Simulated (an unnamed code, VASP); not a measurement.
# Cross-check of AlCo between VASP and the unnamed code

Aim: how closely do two programs agree when they are given the same cell, functional and k mesh? The cell is taken from a series of runs on this material, whose earlier steps may have relaxed, scaled, displaced or heated it; both programs get it as it stands.

Program: the unnamed code. Level of theory: plane waves, with VASP 6.6.1 beside it; LDA. Results are calculated unless marked as measured.

## Step 1: Starting point

It takes space group P4/mmm (No. 123, tetragonal). The conventional cell has a = 2.905 Å, b = 2.905 Å, c = 2.719 Å, α = 90.00°, β = 90.00°, γ = 90.00°. Nearest to Al lie 8 Co at 2.46 Å and 2 Al at 2.72 Å. Co has 8 Al at 2.46 Å and 2 Co at 2.72 Å nearest. Farther neighbours are not listed.

Coordinates:

```xyz
2
Lattice="2.9051 0.0000 0.0000 0.0000 2.9051 0.0000 0.0000 0.0000 2.7190" Properties=species:S:1:pos:R:3 pbc="T T T"
Al    0.0000    0.0000    0.0000
Co    1.4525    1.4525    1.3595
```

## Step 2: VASP: zone-centre phonons, LDA

Second derivatives magnify differences that forces hide, and they need a tight electronic threshold.

Lines of VASP's logs that name or quote its potential files are left out.

INCAR

```
SYSTEM = AlCo
PREC = Accurate
ENCUT = 600
EDIFF = 1E-08
NELM = 120
ISMEAR = 1
SIGMA = 0.2
LREAL = .FALSE.
ALGO = Normal
GGA = CA
NBANDS = 12
LASPH = .TRUE.
LORBIT = 11
LWAVE = .FALSE.
LCHARG = .FALSE.
ISIF = 2
IBRION = 8
GGA_COMPAT = .FALSE.
KPAR = 2
```

POSCAR

```
AlCo
1.0
    2.9050675612      0.0000000000      0.0000000000
    0.0000000000      2.9050675612      0.0000000000
    0.0000000000      0.0000000000      2.7189798968
Al Co
1 1
Direct
    0.0000000000      0.0000000000      0.0000000000
    0.5000000000      0.5000000000      0.5000000000
```

KPOINTS

```
Automatic mesh
0
Gamma
16 16 16
0 0 0
```

The projector-augmented-wave data sets are Al and Co (LDA family, release 64).

On the command line:

```console
$ mpirun -np 2 vasp_std
```

Numbers of over 12 decimals in the logs are rounded to 6 here.

The program printed:

```text
[banner, memory and clock lines left out]
running    2 mpi-ranks, on    1 nodes
 distrk:  each k-point on    1 cores,    2 groups
 distr:  one band on    1 cores,    1 groups

 POSCAR found type information on POSCAR AlCo
 POSCAR found :  2 types and       2 ions
 LDA part: xc-table for (Slater(with rela. corr.)+CA(PZ))
 , standard interpolation
 POSCAR, INCAR and KPOINTS ok, starting setup
 FFT: planning ... GRIDC
 FFT: planning ... GRID_SOFT
 FFT: planning ... GRID
 WAVECAR not read
 entering main loop
       N       E                     dE             d eps       ncg     rms          rms(c)
DAV:   1     0.394088869896E+02    0.39409E+02   -0.58585E+03  9776   0.120E+03
DAV:   2    -0.134989194474E+02   -0.52908E+02   -0.48940E+02  9928   0.192E+02
DAV:   3    -0.152390779182E+02   -0.17402E+01   -0.17227E+01 11760   0.415E+01
DAV:   4    -0.152650929966E+02   -0.26015E-01   -0.26005E-01 10888   0.452E+00
DAV:   5    -0.152658927703E+02   -0.79977E-03   -0.79974E-03 11996   0.877E-01    0.124E+01
DAV:   6    -0.179096578751E+02   -0.26438E+01   -0.59638E+01 10868   0.106E+02    0.175E+01
DAV:   7    -0.136842331645E+02    0.42254E+01   -0.28079E+01 10968   0.683E+01    0.187E+00
DAV:   8    -0.136498117850E+02    0.34421E-01   -0.19733E-01 10500   0.358E+00    0.112E+00
DAV:   9    -0.136358873252E+02    0.13924E-01   -0.20671E-02 13144   0.179E+00    0.311E-01
DAV:  10    -0.136353282651E+02    0.55906E-03   -0.47659E-04 10960   0.175E-01    0.130E-01
DAV:  11    -0.136353130542E+02    0.15211E-04   -0.18767E-05 11780   0.387E-02    0.107E-02
DAV:  12    -0.136353119084E+02    0.11458E-05   -0.14398E-06 11380   0.845E-03    0.530E-03
DAV:  13    -0.136353118101E+02    0.98361E-07   -0.26938E-07 12548   0.352E-03    0.144E-03
DAV:  14    -0.136353118072E+02    0.28085E-08   -0.85485E-09  7320   0.901E-04
   1 F= -.13635312E+02 E0= -.13634634E+02  d E =-.203349E-02
 Linear response reoptimize wavefunctions to high precision
DAV:   1    -0.136353118069E+02    0.34242E-09   -0.17583E-09  7544   0.373E-04
DAV:   2    -0.136353118069E+02   -0.27512E-10   -0.15507E-10  5488   0.150E-04
 Linear response DOF=           4
 Linear response progress:
  Degree of freedom:   1/  4
       N       E                     dE             d eps       ncg     rms          rms(c)
RMM:   1    -0.637039774207E-02   -0.63704E-02    0.34754E-03 38606   0.668E-01
RMM:   2    -0.603908194435E-02    0.33132E-03   -0.28703E-05 25255   0.258E-01    0.645E-02
RMM:   3    -0.601411339505E-02    0.24969E-04   -0.16464E-04 28244   0.989E-02    0.304E-02
RMM:   4    -0.608613691332E-02   -0.72024E-04   -0.51699E-05 28208   0.533E-02    0.644E-03
RMM:   5    -0.609045261578E-02   -0.43157E-05   -0.33102E-06 28944   0.132E-02    0.256E-03
RMM:   6    -0.609100306771E-02   -0.55045E-06   -0.21195E-07 26181   0.522E-03    0.169E-03
RMM:   7    -0.609102812494E-02   -0.25057E-07   -0.46704E-08 25534   0.302E-03    0.543E-04
RMM:   8    -0.609093083282E-02    0.97292E-07   -0.12691E-08 31001   0.807E-04    0.297E-04
RMM:   9    -0.609117483728E-02   -0.24400E-06   -0.91401E-10 31013   0.202E-04    0.230E-05
RMM:  10    -0.609115735260E-02    0.17485E-07   -0.16460E-10 31344   0.590E-05    0.190E-05
RMM:  11    -0.609116619135E-02   -0.88387E-08   -0.10370E-11 31222   0.191E-05    0.127E-06
 first order change of Fermi-energy   0.10838E-03
 force on displaced ion       1 direction 1 :  -6.686   0.000   0.000
 Linear response progress:
  Degree of freedom:   2/  4
       N       E                     dE             d eps       ncg     rms          rms(c)
RMM:   1    -0.511074746386E-02   -0.51107E-02   -0.41420E-04 21057   0.555E-01
RMM:   2    -0.489825416358E-02    0.21249E-03   -0.10333E-04 14345   0.190E-01    0.522E-02
RMM:   3    -0.489228304808E-02    0.59711E-05   -0.74070E-05 15623   0.676E-02    0.270E-02
RMM:   4    -0.495295544482E-02   -0.60672E-04   -0.33219E-05 15619   0.423E-02    0.521E-03
RMM:   5    -0.495609743251E-02   -0.31420E-05   -0.21816E-06 16101   0.105E-02    0.212E-03
RMM:   6    -0.495675543939E-02   -0.65801E-06   -0.10379E-07 14691   0.372E-03    0.123E-03
RMM:   7    -0.495685652265E-02   -0.10108E-06   -0.26896E-08 14125   0.229E-03    0.435E-04
RMM:   8    -0.495695747147E-02   -0.10095E-06   -0.82914E-09 17130   0.633E-04    0.242E-04
RMM:   9    -0.495709259784E-02   -0.13513E-06   -0.92303E-10 17511   0.169E-04    0.366E-05
RMM:  10    -0.495709757180E-02   -0.49740E-08   -0.61223E-11 17029   0.406E-05    0.134E-05
 first order change of Fermi-energy  -0.33692E-04
 force on displaced ion       1 direction 3 :   0.000  -0.000  -6.755
 Linear response progress:
  Degree of freedom:   3/  4
       N       E                     dE             d eps       ncg     rms          rms(c)
RMM:   1    -0.170226364849E+00   -0.17023E+00   -0.10776E-01 26246   0.260E+00
RMM:   2    -0.169698041376E+00    0.52832E-03   -0.27634E-03 26087   0.553E-01    0.156E-01
RMM:   3    -0.169691151086E+00    0.68903E-05   -0.20498E-04 27664   0.114E-01    0.920E-02
RMM:   4    -0.170047925269E+00   -0.35677E-03   -0.15095E-04 29279   0.898E-02    0.845E-03
RMM:   5    -0.170035585503E+00    0.12340E-04   -0.58711E-06 29926   0.225E-02    0.466E-03
RMM:   6    -0.170029189510E+00    0.63960E-05   -0.45798E-07 26584   0.816E-03    0.335E-03
RMM:   7    -0.170011080882E+00    0.18109E-04   -0.96238E-08 28276   0.381E-03    0.383E-04
RMM:   8    -0.170008330067E+00    0.27508E-05   -0.12951E-08 31431   0.937E-04    0.106E-04
RMM:   9    -0.170007998294E+00    0.33177E-06   -0.11711E-09 31233   0.261E-04    0.295E-05
RMM:  10    -0.170007929819E+00    0.68476E-07   -0.85562E-11 32725   0.810E-05    0.121E-05
RMM:  11    -0.170007898808E+00    0.31011E-07   -0.55668E-11 29790   0.288E-05    0.136E-06
RMM:  12    -0.170007890630E+00    0.81775E-08   -0.80631E-11 33004   0.122E-05    0.781E-07
 first order change of Fermi-energy   0.13694E-02
 force on displaced ion       2 direction 1 :  -6.693   0.000   0.000
 Linear response progress:
  Degree of freedom:   4/  4
       N       E                     dE             d eps       ncg     rms          rms(c)
RMM:   1    -0.168011152794E+00   -0.16801E+00   -0.10387E-01 14629   0.261E+00
RMM:   2    -0.168084922080E+00   -0.73769E-04   -0.28731E-03 14510   0.539E-01    0.161E-01
RMM:   3    -0.167945559544E+00    0.13936E-03   -0.19073E-04 15253   0.117E-01    0.970E-02
RMM:   4    -0.168210637329E+00   -0.26508E-03   -0.24162E-04 16024   0.117E-01    0.831E-03
RMM:   5    -0.168197269860E+00    0.13367E-04   -0.69208E-06 16472   0.274E-02    0.641E-03
RMM:   6    -0.168187466703E+00    0.98032E-05   -0.30118E-07 15146   0.600E-03    0.523E-03
RMM:   7    -0.168154728813E+00    0.32738E-04   -0.41615E-07 15157   0.664E-03    0.664E-04
RMM:   8    -0.168153941543E+00    0.78727E-06   -0.49921E-08 17075   0.177E-03    0.408E-04
RMM:   9    -0.168156522506E+00   -0.25810E-05   -0.10956E-08 16301   0.906E-04    0.117E-04
RMM:  10    -0.168155540463E+00    0.98204E-06   -0.13987E-09 17106   0.283E-04    0.245E-05
RMM:  11    -0.168155639890E+00   -0.99427E-07   -0.20983E-10 17728   0.620E-05    0.844E-06
RMM:  12    -0.168155699717E+00   -0.59828E-07   -0.18815E-10 17469   0.281E-05    0.257E-06
RMM:  13    -0.168155689719E+00    0.99979E-08   -0.16791E-10 17489   0.128E-05    0.891E-07
 first order change of Fermi-energy   0.24051E-02
 force on displaced ion       2 direction 3 :   0.000   0.000  -6.767
 Linear response finished
```

From OUTCAR (step 2):

```text
ion  position               nearest neighbor table
   1  0.000  0.000  0.000-   2 2.46   2 2.46   2 2.46   2 2.46   2 2.46   2 2.46   2 2.46   2 2.46

  LATTYP: Found a simple tetragonal cell.
 ALAT       =     2.9050675612
 C/A-ratio  =     0.9359437739

 Subroutine GETGRP returns: Found 16 space group operations
 (whereof 16 operations were pure point group operations)

The static configuration has the point symmetry D_4h.

 Found    405 irreducible k-points:

   k-points           NKPTS =    405   k-points in BZ     NKDIM =    405   number of bands    NBANDS=     12

   dimension x,y,z NGX =    24 NGY =   24 NGZ =   24
   dimension x,y,z NGXF=    48 NGYF=   48 NGZF=   48

   ENCUT  =  600.0 eV  44.10 Ry    6.64 a.u.   5.80  5.80  5.43*2*pi/ulx,y,z

   NELECT =      12.0000    total number of electrons

 k-points in reciprocal lattice and weights: Automatic mesh
   0.00000000  0.00000000  0.00000000       0.000
   0.06250000  0.00000000  0.00000000       0.001
   0.12500000  0.00000000  0.00000000       0.001
   0.18750000  0.00000000  0.00000000       0.001
   0.25000000  0.00000000  0.00000000       0.001
   0.31250000  0.00000000  0.00000000       0.001
   0.37500000  0.00000000  0.00000000       0.001
   0.43750000  0.00000000  0.00000000       0.001
   0.50000000  0.00000000  0.00000000       0.000
[...]
0.50000000  0.43750000  0.50000000       0.001
   0.50000000  0.50000000  0.50000000       0.000

 average (electrostatic) potential at core
       1 -67.4326       2 -77.5728

  Total       -1.8772790     -1.8772790      0.0412878      0.0000000      0.0000000      0.0000000
  in kB     -131.0753216   -131.0753216      2.8827944      0.0000000      0.0000000      0.0000000
  external PRESSURE =     -86.4226163 kB  Pullay stress =       0.0000000 kB

  energy-cutoff  :      600.00
  volume of cell :       22.95
      direct lattice vectors                 reciprocal lattice vectors
     2.905067561  0.000000000  0.000000000     0.344226074  0.000000000  0.000000000
     0.000000000  2.905067561  0.000000000     0.000000000  0.344226074  0.000000000
     0.000000000  0.000000000  2.718979897     0.000000000  0.000000000  0.367784992

 POSITION                                       TOTAL-FORCE (eV/Angst)
 -----------------------------------------------------------------------------------
      0.00000      0.00000      0.00000         0.000000      0.000000      0.000000
      1.45253      1.45253      1.35949         0.000000      0.000000      0.000000
 -----------------------------------------------------------------------------------
    total drift:                                0.000000     -0.000000     -0.000000

 Eigenvectors and eigenvalues of the dynamical matrix
 ----------------------------------------------------

   1 f  =    9.447483 THz    59.360287 2PiTHz  315.134113 cm-1    39.071633 meV
             X         Y         Z           dx          dy          dz
      0.000000  0.000000  0.000000     0.000000    0.000000    0.827996
      1.452534  1.452534  1.359490     0.000000    0.000000   -0.560734

   2 f  =    9.397800 THz    59.048122 2PiTHz  313.476880 cm-1    38.866162 meV
             X         Y         Z           dx          dy          dz
      0.000000  0.000000  0.000000     0.000000   -0.828075    0.000000
      1.452534  1.452534  1.359490     0.000000    0.560618    0.000000

   3 f  =    9.397800 THz    59.048122 2PiTHz  313.476880 cm-1    38.866162 meV
             X         Y         Z           dx          dy          dz
      0.000000  0.000000  0.000000    -0.828075    0.000000    0.000000
      1.452534  1.452534  1.359490     0.560618    0.000000    0.000000

   4 f/i=    0.002487 THz     0.015627 2PiTHz    0.082963 cm-1     0.010286 meV
             X         Y         Z           dx          dy          dz
      0.000000  0.000000  0.000000    -0.000000   -0.560618    0.000000
      1.452534  1.452534  1.359490     0.000000   -0.828075    0.000000

   5 f/i=    0.002487 THz     0.015627 2PiTHz    0.082963 cm-1     0.010286 meV
             X         Y         Z           dx          dy          dz
      0.000000  0.000000  0.000000     0.560618    0.000000    0.000000
      1.452534  1.452534  1.359490     0.828075   -0.000000    0.000000

   6 f/i=    0.003824 THz     0.024026 2PiTHz    0.127549 cm-1     0.015814 meV
             X         Y         Z           dx          dy          dz
      0.000000  0.000000  0.000000     0.000000    0.000000   -0.560734
      1.452534  1.452534  1.359490     0.000000    0.000000   -0.827996

 ELASTIC MODULI CONTR FROM IONIC RELAXATION (kBar)
 Direction    XX          YY          ZZ          XY          YZ          ZX
 --------------------------------------------------------------------------------
 XX           0.0000      0.0000      0.0000      0.0000      0.0000      0.0000
 YY           0.0000      0.0000      0.0000      0.0000      0.0000      0.0000
 ZZ           0.0000      0.0000      0.0000      0.0000      0.0000      0.0000
 XY           0.0000      0.0000      0.0000      0.0000      0.0000      0.0000
 YZ           0.0000      0.0000      0.0000      0.0000      0.0000      0.0000
 ZX           0.0000      0.0000      0.0000      0.0000      0.0000      0.0000
 --------------------------------------------------------------------------------
```

This run has no spin polarisation, so a moment on Co, if there is one, isn't seen.

(Continued in part 2 of 2.)

[Lines on the potential files, build, host, timing and source positions are cut from VASP's logs without a mark.]

[Logs are printed without paths, hosts, clocks, repeated set-up lines and the standing remarks that a program may print on its own settings, such as how far it seeks lower states.]

[Hosts, paths, dates, database ids (printed as entryN), source tags and the programs' standing remarks are cut or masked in the printed files.]

[VASP runs that did not converge can be left out without a line of their own.]
